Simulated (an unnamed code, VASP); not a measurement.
## BN: VASP beside the unnamed code

Wanted: the spread between two codes on one cell, functional and k mesh. The cell is taken from a series of runs on this material, whose earlier steps may have relaxed, scaled, displaced or heated it; both programs get it as it stands.

Program: the unnamed code. Level of theory: plane waves, with VASP 6.6.1 beside it; PBE. Results are calculated unless marked as measured.

### 1. Starting point

It takes space group F-43m (No. 216, cubic). The conventional cell has a = 3.624 Å, b = 3.624 Å, c = 3.624 Å, α = 90.00°, β = 90.00°, γ = 90.00°. B has 4 N at 1.57 Å nearest. Nearest to N lie 4 B at 1.57 Å. Farther neighbours and most contacts between anions are not listed.

Coordinates:

```
B N
1.0
     0.00000    1.81204    1.81204
     1.81204    0.00000    1.81204
     1.81204    1.81204    0.00000
B N
1 1
Direct
  0.00000 0.00000 0.00000
  0.25000 0.25000 0.25000
```

### 2. The unnamed code: zone-centre phonons, PBE

The unnamed code runs on its PAW soft_1 files.

Second derivatives magnify differences that forces hide, and they need a tight electronic threshold.

The input, input.yaml:

```yaml
crystal:
  lattice:
    - [0.0, 1.8120428309, 1.8120428309]
    - [1.8120428309, 0.0, 1.8120428309]
    - [1.8120428309, 1.8120428309, 0.0]
  atoms:
    - { symbol: B, position: [0.0, 0.0, 0.0] }
    - { symbol: "N", position: [0.25, 0.25, 0.25] }
kpoints:
  mp_grid: { grid: [12, 12, 12] }
hamiltonian:
  xc: pbe
  pseudopotentials: { kind: paw, paw: { folder: soft_1 } }
scf:
  occupations: { method: fixed }
output:
  eigenvalues: true
phonons:
  method: dfpt
  dielectric: true
  rigid_motions: translations
  raman: true
```

Command:

```console
$ dft run input.yaml --threads 4 --pin off --max-ram 10240MiB --backend cpu --events-out ev --progress --plain --runs-dir out
```

Numbers of over 12 decimals in the logs are rounded to 6 here.

Log:

```text
Engine: dft, aarch64-unknown-linux-gnu
Pseudopotentials: kind: paw
Pseudopotential: B, paw, valence charge 3, recommended cutoff 420 eV (normal), soft_1/B.paw
Pseudopotential: N, paw, valence charge 5, recommended cutoff 420 eV (normal), soft_1/N.paw
Functional definition: PBE
  parameter kappa = 0.804
  parameter beta = 0.066725
  exchange = pbe_x(kappa = kappa, mu = beta*pi^2/3)
  correlation = pbe_c(beta = beta)
Crystal: 2 atoms, lattice volume = 11.900 Å³
Basis set: ecut = 420 eV, 259 PW (Γ), exchange–correlation on 36×36×36 points (8 copies of the dense FFT grid, shifted against one another)
Bands: 8, of which v1, the nominal top of the filled ones, is band 4 counted from 1 (3 counted from 0)
Symmetry: 24 space group operations
k-points: 280 of 1728 (irreducible under 4 space group operations, time reversal used)
Non-local potential: B, projectors of the file, l = 0: 2, l = 1: 2, l = 2: 1
Non-local potential: N, projectors of the file, l = 0: 2, l = 1: 2, l = 2: 1
PAW form: soft (Blöchl's): semilocal exchange-correlation on the pseudo side does not see the compensation charge
PAW one-centre angular grid: B, 110 points (default); XC on 64 Gauss nodes
PAW one-centre angular grid: N, 110 points (default); XC on 64 Gauss nodes
Initial density: superposition of atomic densities (chi_scale 0.1, normalization cell, long waves kept (reshape's long-wave potential 0.00 eV rms))
Initial wavefunctions: pseudopotential atomic-orbital guess
Functional: x = pbe(κ = 0.804, μ = 0.219515), c = pbe(β = 0.066725)
SCF iter   1: F=—  HF=-542.921303 eV  |F-HF|=—  |Δ(HF+E_count)|=         —  Δρ=1.44e-1  dr2=2.00e0  ethr=3.10e-3  ⟨swp⟩=3.9  Hψ=12662  notcnv=0  defer=486
preconditioner: auto → none  [insulator: Δε(μ)=5.714 eV  Ē_g=20.213 eV  n_scr=0 (ndim 8)  ℏωp=30.4 eV  f_vac=0.000  ε∞_Penn≈3.3]
SCF iter   2: F=—  HF=-542.334872 eV  |F-HF|=—  |Δ(HF+E_count)|=   5.86e-1  Δρ=6.40e-2  dr2=2.66e-1  ethr=3.10e-3  ⟨swp⟩=2.0  Hψ=6596  notcnv=0  defer=68
SCF iter   3: F=—  HF=-542.283212 eV  |F-HF|=—  |Δ(HF+E_count)|=   5.17e-2  Δρ=2.32e-2  dr2=3.82e-2  ethr=3.10e-3  ⟨swp⟩=3.0  Hψ=3701  notcnv=0  defer=464
SCF iter   4: F=—  HF=-542.279933 eV  |F-HF|=—  |Δ(HF+E_count)|=   3.28e-3  Δρ=2.96e-3  dr2=3.70e-4  ethr=4.77e-4  ⟨swp⟩=3.0  Hψ=3941  notcnv=0  defer=539
SCF iter   5: F=—  HF=-542.280073 eV  |F-HF|=—  |Δ(HF+E_count)|=   1.41e-4  Δρ=2.83e-4  dr2=4.62e-6  ethr=4.62e-6  ⟨swp⟩=3.0  Hψ=3749  notcnv=0  defer=543
SCF iter   6: F=—  HF=-542.280073 eV  |F-HF|=—  |Δ(HF+E_count)|=   3.56e-7  Δρ=1.91e-5  dr2=1.09e-8  ethr=5.77e-8  ⟨swp⟩=2.7  Hψ=3491  notcnv=0  defer=9
SCF iter   7: F=—  HF=-542.280073 eV  |F-HF|=—  |Δ(HF+E_count)|=   1.79e-7  Δρ=2.16e-6  dr2=4.56e-10  ethr=1.36e-10  ⟨swp⟩=2.0  Hψ=3351  notcnv=0
SCF iter   8: F=-542.280073 eV  HF=-542.280073 eV  |F-HF|=4.55e-13  |Δ(HF+E_count)|=  9.72e-11  Δρ=1.08e-7  dr2=7.61e-13  ethr=1.25e-12  ⟨swp⟩=6.5  Hψ=11439  notcnv=0
SCF 1 converged in 8 iterations: F = -542.280073 eV  dr2 = 7.61e-13
  greatest PAW one-centre occupation: 0.788 electrons in one spin orbital (limit 2), on the N atom at site 1 (counted from 0), in its partial waves of l = 0
NSCF: frozen V_eff on 1 k-points
DFPT response loops at Γ: preconditioner auto → none (the input reference at scf.mixing.eps_inf says where Resta's filter doesn't serve); β = 0.50; Broyden in place of MSR1
── the response to a field inside a basis, on 12×12×12 k-points: an SCF that follows is theirs, and a resumed run solves both again ──
Bands: 5, of which v1, the nominal top of the filled ones, is band 4 counted from 1 (3 counted from 0)
k-points: 182
Initial density: handed on by an earlier stage of this run
Initial wavefunctions: pseudopotential atomic-orbital guess (no wavefunctions were taken with the density)
Eigensolver: Dense (182 Hₖ)
SCF iter   1: F=—  HF=-542.282370 eV  |F-HF|=—  |Δ(HF+E_count)|=         —  Δρ=4.97e-4  dr2=3.57e-6  ethr=1.00e-1
preconditioner: auto → none  [insulator: Δε(μ)=4.648 eV  Ē_g=16.334 eV  n_scr=0 (ndim 8)  ℏωp=30.4 eV  f_vac=0.000  ε∞_Penn≈4.5]
SCF iter   2: F=—  HF=-542.282376 eV  |F-HF|=—  |Δ(HF+E_count)|=   6.09e-6  Δρ=2.45e-4  dr2=9.07e-7  ethr=4.47e-8
SCF iter   3: F=—  HF=-542.282378 eV  |F-HF|=—  |Δ(HF+E_count)|=   2.34e-6  Δρ=6.50e-5  dr2=2.73e-7  ethr=1.13e-8
SCF iter   4: F=—  HF=-542.282378 eV  |F-HF|=—  |Δ(HF+E_count)|=   2.36e-8  Δρ=7.81e-6  dr2=2.15e-9  ethr=3.41e-9
SCF iter   5: F=-542.282378 eV  HF=-542.282378 eV  |F-HF|=1.01e-11  |Δ(HF+E_count)|=   1.17e-9  Δρ=6.39e-7  dr2=1.39e-11  ethr=2.68e-11
SCF 1 converged in 5 iterations: F = -542.282378 eV  dr2 = 1.39e-11
DFPT response loops at Γ: mixed as the last ones told, above
DFPT response loops at Γ: mixed as the last ones told, above
DFPT response loops at Γ: mixed as the last ones told, above
SCF converged after 8 iterations
Free energy (F): -542.280073 eV
Harris-Foulkes:  -542.280073 eV  (|F-HF|=4.55e-13)
Internal energy: -542.280073 eV  (E = F + TS)
E sigma→0 (E₀):  -542.280073 eV
Fermi energy:    11.048870 eV
--- Per-component energies (eV) ---
  E_band       = 25.697228
  E_kinetic    = 183.194978
  E_local      = -159.620889  (includes V_loc(G=0)·N_el)
  E_nonlocal   = 42.146192
  E_hartree    = 49.222988
  E_xc         = -93.114797
  E_vxc        = -115.141477  (∫ρ·V_xc dr)
  E_paw        = -206.623367  (= ΣΔE_a)
  E_vpaw       = -23.328535  (= ΣTr[D̂ρ^β])
  E_aug_tail   = 0.000993  (compensation charges beyond the density's cutoff)
  E_ewald      = -357.486171
  E_smearing   = -0.000000  (= −TS)
  E_closure    = 0.000000  (closes the sum)
  Σ components = -542.280073   (vs F -542.280073, Δ=0.00e0)
--- Band table (eV; the first three rows and the last of 280) ---
  k-point 0: bands = ["-9.0986", "11.0489", "11.0489", "11.0489", "19.8382", "19.8382", "19.8382", "21.2486"]
  k-point 1: bands = ["-8.9304", "10.1414", "10.8699", "10.8699", "20.0322", "20.1098", "20.1098", "21.8237"]
  k-point 2: bands = ["-8.4323", "8.0532", "10.4339", "10.4339", "20.3228", "20.7414", "20.7414", "23.1684"]
  k-point 279: bands = ["-3.2542", "3.4952", "4.1428", "4.5989", "20.6211", "24.2515", "25.5071", "25.5896"]
--- Phonons (Γ-DFPT): 2 representative perturbations + reference, on 280 of 1728 k-points (Σ response iterations 6) ---
  k mesh reduced under 4 symmetry operations, with k and −k counted as one. Each operation leaves every solved perturbation unchanged. A smaller set is not considered because the run solves the response to a homogeneous field
  ASR residual: 4.727e-5 → 0.000e0 eV/Å²; symmetrization residual: 4.579e-7 eV/Å²
  ASR residual per site (eV/Å²): 3.39e-7 4.73e-5
  Γ frequencies (cm⁻¹): 0.00 0.00 0.00 1025.29 1025.29 1025.29
  ε∞ (high-frequency dielectric tensor):
        4.615035     0.000000    -0.000000
       -0.000000     4.615035    -0.000000
        0.000000     0.000000     4.615035
  ε⁰ (static dielectric tensor: ions relaxed, cell fixed):
        6.976344     0.000000    -0.000000
       -0.000000     6.976344    -0.000000
        0.000000    -0.000000     6.976344
  ε⁰ − ε∞ (ionic part):
        2.361309     0.000000     0.000000
        0.000000     2.361309    -0.000000
        0.000000    -0.000000     2.361309
  softest optical mode at Γ: 1025.29 cm⁻¹; the repairs (sum rule, projections) moved no ω² at Γ by more than (0.99 cm⁻¹)²
  Born effective charges Z* (e; rows j = field, columns β = displacement):
    site 0:
         1.91378   -0.00000    0.00000
         0.00000    1.91378    0.00000
         0.00000   -0.00000    1.91378
    site 1:
        -1.91378    0.00000   -0.00000
        -0.00000   -1.91378   -0.00000
        -0.00000    0.00000   -1.91378
  Z* charge neutrality: 5.964e-8 e pre-enforcement
  k-mesh period / interband length: 30.8 Å / 1.30 Å = 23.62 at k = (0.0000, 0.0000, 0.0000), direct gap 8.789 eV — 14 or more, which is no proof of convergence
  Raman tensors (in the event stream and the table raman_tensors.tsv): an entry may err by 7.2e-4 Å², one of the second-order susceptibility by 2.7e-3 pm/V (basis, points and sum rule); their sum over the sites missed zero by 7.389e-7 Å² ahead of its enforcement
  optical modes at Γ without the LO–TO term, one row a degenerate level:
      ω (cm⁻¹)  modes    IR ((D/Å)²/amu)  static Raman (Å⁴/amu)  depolarisation
       1025.29      3            41.5474                22.7955           0.750
  optical modes at Γ + LO–TO along q̂ = [1.0000, 0.0000, 0.0000]:
      ω (cm⁻¹)  modes    IR ((D/Å)²/amu)  static Raman (Å⁴/amu)  depolarisation
       1025.29      2            27.6983                15.1970           0.750
       1260.59      1            13.8491                15.7974           0.750
  optical modes at Γ + LO–TO along q̂ = [0.0000, 1.0000, 0.0000]:
      ω (cm⁻¹)  modes    IR ((D/Å)²/amu)  static Raman (Å⁴/amu)  depolarisation
       1025.29      2            27.6983                15.1970           0.750
       1260.59      1            13.8491                15.7974           0.750
  optical modes at Γ + LO–TO along q̂ = [0.0000, 0.0000, 1.0000]:
      ω (cm⁻¹)  modes    IR ((D/Å)²/amu)  static Raman (Å⁴/amu)  depolarisation
       1025.29      2            27.6983                15.1970           0.750
       1260.59      1            13.8491                15.7974           0.750
```

Wall time 17 s (4 threads of Arm Neoverse V2, shared host); peak memory 0.58 GiB.

[end of part 1 of 2]

[Lines on the potential files, build, host, timing and source positions are cut from VASP's logs without a mark.]

[Logs are printed without paths, hosts, clocks, repeated set-up lines and the standing remarks that a program may print on its own settings, such as how far it seeks lower states.]

[Hosts, paths, dates, database ids (printed as entryN), source tags and the programs' standing remarks are cut or masked in the printed files.]

[VASP runs that did not converge can be left out without a line of their own.]
